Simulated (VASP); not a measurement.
# Na (Im-3m) in VASP: elastic constants with PBEsol

Aim: the elastic constants of Na with PBEsol.

All numbers are computed with VASP 6.6.1; they aren't measurements. Logs are shortened: lines on timing, memory, paths and dates and some standing lists are left out, and cuts for length are marked.

## 1. The cell of the first run

The structure is cubic, space group Im-3m (No. 229). The conventional cell has a = 4.166 Å, b = 4.166 Å, c = 4.166 Å, α = 90.00°, β = 90.00°, γ = 90.00°. Within 4.7 Å of Na (site symmetry m-3m) lie 14 Na at 3.61 to 4.17 Å.

## 2. Elastic constants, PBEsol

Contents of INCAR:

```
SYSTEM = Na
PREC = Accurate
ENCUT = 600
EDIFF = 1E-8
ISMEAR = 0
SIGMA = 0.05
LREAL = .FALSE.
LASPH = .TRUE.
NELM = 80
ALGO = Normal
ISIF = 3
LWAVE = .FALSE.
LCHARG = .FALSE.
GGA = PS
NBANDS = 10
IBRION = 6
NFREE = 2
POTIM = 0.015
NSW = 1
```

Contents of KPOINTS:

```
regular mesh
0
G
  16 16 16
  0 0 0
```

Contents of POSCAR:

```
Na
1.0
   -2.0832207699      2.0832207699      2.0832207699
    2.0832207699     -2.0832207699      2.0832207699
    2.0832207699      2.0832207699     -2.0832207699
Na
1
Direct
    0.0000000000      0.0000000000      0.0000000000
```

Potentials or basis: VASP PAW PBE potentials, release 64 (Na_pv).

Run with:

```bash
cat potpaw_PBE.64/Na_pv/POTCAR > POTCAR
mpirun -np 1 vasp_std > vasp.out
```

OUTCAR:

```text
SYSTEM = Na
   PREC = Accurate
   ENCUT = 600
   EDIFF = 1E-8
   ISMEAR = 0
   LREAL = .FALSE.
   LASPH = .TRUE.
   NELM = 80
   ISIF = 3
   GGA = PS
   IBRION = 6
   NFREE = 2
   POTIM = 0.015
   NSW = 1

 ion  position               nearest neighbor table
   1  0.000  0.000  0.000-

  LATTYP: Found a body centered cubic cell.
 ALAT       =     4.1664415398

  Lattice vectors:

 A1 = (  -2.0832207699,   2.0832207699,   2.0832207699)
 A2 = (   2.0832207699,  -2.0832207699,   2.0832207699)
 A3 = (   2.0832207699,   2.0832207699,  -2.0832207699)

Analysis of symmetry for initial positions (statically):
=====================================================================
 Subroutine PRICEL returns:
 Original cell was already a primitive cell.

 Routine SETGRP: Setting up the symmetry group for a
 body centered cubic supercell.

 Subroutine GETGRP returns: Found 48 space group operations
 (whereof 48 operations were pure point group operations)
 out of a pool of 48 trial point group operations.

The static configuration has the point symmetry O_h .

Analysis of symmetry for dynamics (positions and initial velocities):
=====================================================================
 Subroutine PRICEL returns:
 Original cell was already a primitive cell.

 Routine SETGRP: Setting up the symmetry group for a
 body centered cubic supercell.

 Subroutine GETGRP returns: Found 48 space group operations
 (whereof 48 operations were pure point group operations)
 out of a pool of 48 trial point group operations.

The dynamic configuration has the point symmetry O_h .

 Subroutine INISYM returns: Found 48 space group operations
 (whereof 48 operations are pure point group operations),
 and found     1 'primitive' translations

----------------------------------------------------------------------------------------

                                     Primitive cell

  volume of cell :      36.1631

  direct lattice vectors                    reciprocal lattice vectors
    -2.083220770  2.083220770  2.083220770     0.000000000  0.240012968  0.240012968
     2.083220770 -2.083220770  2.083220770     0.240012968  0.000000000  0.240012968
     2.083220770  2.083220770 -2.083220770     0.240012968  0.240012968  0.000000000

  length of vectors
     3.608244217  3.608244217  3.608244217     0.339429595  0.339429595  0.339429595

  position of ions in fractional coordinates (direct lattice)
     0.000000000  0.000000000  0.000000000

  ion indices of the primitive-cell ions
   primitive index   ion index
                 1           1

----------------------------------------------------------------------------------------

 KPOINTS: regular mesh

Automatic generation of k-mesh.
 Grid dimensions read from file:
 generate k-points for:   16   16   16

 Generating k-lattice:

  Cartesian coordinates                     Fractional coordinates (reciprocal lattice)
     0.000000000  0.015000811  0.015000811     0.062500000  0.000000000  0.000000000
     0.015000811  0.000000000  0.015000811     0.000000000  0.062500000  0.000000000
[... 99 lines left out ...]

 number of electron       6.9999991 magnetization

 Free energy of the ion-electron system (eV)
  ---------------------------------------------------
  ext. energy  EPLUGINS =         0.00000000
  ---------------------------------------------------
  free energy    TOTEN  =        -1.40005986 eV

  energy without entropy =       -1.39924940  energy(sigma->0) =       -1.39965463

------------------------ aborting loop because EDIFF is reached ----------------------------------------

  FORCE on cell =-STRESS in cart. coord.  units (eV):
  Direction    XX          YY          ZZ          XY          YZ          ZX
  --------------------------------------------------------------------------------------
  -------------------------------------------------------------------------------------
  Total        0.0029656      0.0029656      0.0029656     -0.0000000      0.0000000     -0.0000000
  in kB        0.1313875      0.1313875      0.1313875     -0.0000000      0.0000000     -0.0000000
  external PRESSURE =       0.1313875 kB  Pullay stress =       0.0000000 kB
[... 86 lines left out ...]
  FREE ENERGIE OF THE ION-ELECTRON SYSTEM (eV)
  ---------------------------------------------------
  free  energy   TOTEN  =        -1.3998499144 eV

  energy  without entropy=       -1.3991836841  energy(sigma->0) =       -1.39951680

[... ionic steps 4 to 12 ...]

--------------------------------------- Ionic step       13  -------------------------------------------

 number of electron       6.9999992 magnetization

------------------------ aborting loop because EDIFF is reached ----------------------------------------
[... 65 lines left out ...]
--------------------------------------- Ionic step       15  -------------------------------------------

 number of electron       6.9999997 magnetization

 Free energy of the ion-electron system (eV)
  ---------------------------------------------------
  ext. energy  EPLUGINS =         0.00000000
  ---------------------------------------------------
  free energy    TOTEN  =        -1.40006811 eV

  energy without entropy =       -1.39925765  energy(sigma->0) =       -1.39966288

 E-fermi :   0.3721     XC(G=0):  -6.5668

 val. band max:        0.3665295881   @ k =  -0.3750   0.4375   0.1250
 cond. band min:       0.4275164969   @ k =  -0.4375   0.4375   0.0625
 fundamental gap:      0.0609869087
 Fermi energy:         0.3721187825

 k-point     1 :       0.0000    0.0000    0.0000
  band No.  band energies     occupation
      1     -24.3893      2.00000
      2     -24.3893      2.00000
      3     -24.3893      2.00000
      4      -2.9538      2.00000
      5      12.2707      0.00000
      6      12.2707      0.00000
      7      12.2707      0.00000
      8      13.2901      0.00000
      9      13.2901      0.00000
     10      13.8428      0.00000
[... 287 lines left out ...]
 k-point    24 :       0.2500    0.1875    0.0000
  band No.  band energies     occupation
      1     -24.4200      2.00000
      2     -24.4020      2.00000
      3     -24.3925      2.00000
      4      -0.4250      2.00000
      5       4.6949      0.00000
      6       5.9784      0.00000
      7       9.1462      0.00000
      8      11.8749      0.00000
      9      13.2456      0.00000
     10      15.1972      0.00000

 [... further k-points ...]

------------------------ aborting loop because EDIFF is reached ----------------------------------------

  FORCE on cell =-STRESS in cart. coord.  units (eV):
  Direction    XX          YY          ZZ          XY          YZ          ZX
  --------------------------------------------------------------------------------------
  -------------------------------------------------------------------------------------
  Total        0.0031516      0.0031516      0.0031516      0.0000000     -0.0000000      0.0000000
  in kB        0.1396298      0.1396298      0.1396298      0.0000000     -0.0000000      0.0000000
  external PRESSURE =       0.1396298 kB  Pullay stress =       0.0000000 kB
[... 16 lines left out ...]
  FREE ENERGIE OF THE ION-ELECTRON SYSTEM (eV)
  ---------------------------------------------------
  free  energy   TOTEN  =        -1.4000681052 eV

  energy  without entropy=       -1.3992576466  energy(sigma->0) =       -1.39966288

 INTERNAL STRAIN TENSORS FROM STRAINED CELLS
 ============================================

 INTERNAL STRAIN TENSOR FOR ION    1 for displacements in x,y,z  (eV/Angst):
          X           Y           Z          XY          YZ          ZX
  --------------------------------------------------------------------------------
  x     0.00000    -0.00000    -0.00000    -0.00000    -0.00000     0.00000
  y     0.00000    -0.00000     0.00000     0.00000     0.00000     0.00000
  z    -0.00000    -0.00000     0.00000    -0.00000     0.00000     0.00000

 INTERNAL STRAIN TENSORS FROM DISPLACED ATOMS
 ============================================

 INTERNAL STRAIN TENSOR FOR ION    1 for displacements in x,y,z  (eV/Angst):
          X           Y           Z          XY          YZ          ZX
  --------------------------------------------------------------------------------
  x     0.00000     0.00000     0.00000     0.00000     0.00000     0.00000
  y     0.00000     0.00000     0.00000     0.00000     0.00000     0.00000
  z     0.00000     0.00000     0.00000     0.00000     0.00000     0.00000

 Eigenvectors and eigenvalues of the dynamical matrix
 ----------------------------------------------------

   1 f  =    0.000000 THz     0.000000 2PiTHz    0.000000 cm-1     0.000000 meV
             X         Y         Z           dx          dy          dz
      0.000000  0.000000  0.000000     0.832050   -0.554700    0.000000

   2 f  =    0.000000 THz     0.000000 2PiTHz    0.000000 cm-1     0.000000 meV
             X         Y         Z           dx          dy          dz
      0.000000  0.000000  0.000000    -0.554700   -0.832050    0.000000

   3 f  =    0.000000 THz     0.000000 2PiTHz    0.000000 cm-1     0.000000 meV
             X         Y         Z           dx          dy          dz
      0.000000  0.000000  0.000000     0.000000    0.000000    1.000000

--------------------------------------------------------------------------------------------------------

 ELASTIC MODULI CONTR FROM IONIC RELAXATION (kBar)
 Direction    XX          YY          ZZ          XY          YZ          ZX
 --------------------------------------------------------------------------------
 XX           0.0000      0.0000      0.0000      0.0000      0.0000      0.0000
 YY           0.0000      0.0000      0.0000      0.0000      0.0000      0.0000
 ZZ           0.0000      0.0000      0.0000      0.0000      0.0000      0.0000
 XY           0.0000      0.0000      0.0000      0.0000      0.0000      0.0000
 YZ           0.0000      0.0000      0.0000      0.0000      0.0000      0.0000
 ZX           0.0000      0.0000      0.0000      0.0000      0.0000      0.0000
 --------------------------------------------------------------------------------

 TOTAL ELASTIC MODULI (kBar)
 Direction    XX          YY          ZZ          XY          YZ          ZX
 --------------------------------------------------------------------------------
 XX          68.2945     79.3542     79.3542     -0.0000      0.0000      0.0000
 YY          79.3542     68.2945     79.3542      0.0000      0.0000     -0.0000
 ZZ          79.3542     79.3542     68.2945      0.0000      0.0000     -0.0000
 XY          -0.0000      0.0000      0.0000     47.8000      0.0000      0.0000
 YZ           0.0000      0.0000      0.0000      0.0000     47.8000      0.0000
 ZX           0.0000     -0.0000     -0.0000      0.0000      0.0000     47.8000
 --------------------------------------------------------------------------------
```

It took 14 min on 1 thread of AMD EPYC 9R45 (Zen 5), shared host; peak memory 0.73 GiB.

What came out:

| Quantity | Value |
| --- | --- |
| Elastic constants C11, C12, C44 | 7, 8, 5 GPa |
| Voigt bulk modulus | 8 GPa |

Elastic tensor in Voigt notation (GPa, in the Cartesian axes of the cell as first typed):
```
7 8 8 0 0 0
8 7 8 0 0 0
8 8 7 0 0 0
0 0 0 5 0 0
0 0 0 0 5 0
0 0 0 0 0 5
```

Clamped-ion elastic tensor (GPa):
```
7 8 8 0 0 0
8 7 8 0 0 0
8 8 7 0 0 0
0 0 0 5 0 0
0 0 0 0 5 0
0 0 0 0 0 5
```

Caveat: the elastic tensor has a negative eigenvalue, so either the cell is unstable as it stands or the mesh is too thin; the PAW data sets were made with another functional, which shifts forces and pressure a little.
